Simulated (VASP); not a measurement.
Consider the following.

```
CELL_PARAMETERS angstrom
     -1.55719     1.55719     1.55719
      1.55719    -1.55719     1.55719
      1.55719     1.55719    -1.55719
ATOMIC_POSITIONS crystal
  Mo 0.00000 0.00000 0.00000
```

These are LDA (Ceperley-Alder, Perdew-Zunger), VASP's LDA PAW potentials (set 64) (plane waves; VASP) values and carry that method's errors. Numerical set-up: 530 eV cut-off, 15×15×15 Γ-centred mesh, first-order Methfessel-Paxton smearing of 0.10 eV, potentials Mo_sv.

Finite-difference elastic constants of metals are sensitive to mesh and smearing; shear constants can be off by tens of GPa.

**Question.** Give the elastic stiffness tensor with the ions relaxed (GPa, in the frame of the cell).

**Answer.** 
```tsv
	xx	yy	zz	yz	xz	xy
xx	490	192	192	0.0	0.0	0.0
yy	192	490	192	0.0	0.0	0.0
zz	192	192	490	0.0	0.0	0.0
yz	0.0	0.0	0.0	86.1	0.0	0.0
xz	0.0	0.0	0.0	0.0	86.1	0.0
xy	0.0	0.0	0.0	0.0	0.0	86.1
```

**Question.** Estimate the Hill bulk modulus, Hill shear modulus, Young's modulus, Poisson's ratio.

**Answer.** 
| Item | Result |
|---|---|
| Hill bulk modulus | 292 GPa |
| Hill shear modulus | 107 GPa |
| Young's modulus | 2870 kbar |
| Poisson's ratio | 0.336 |

Measured: C11 478 GPa at 0 K (computed value off by +2.5 %), C12 160 GPa at 0 K (computed value off by +20.5 %), C44 112 GPa at 0 K (computed value off by -23.2 %), as given by X. Gong et al., The Journal of Chemical Physics (2024), arXiv:2406.16634 [300 K values taken to 0 K by the source's computed thermal shift; zero-point effects included].

The compound is Mo in the bcc structure. It was relaxed first.
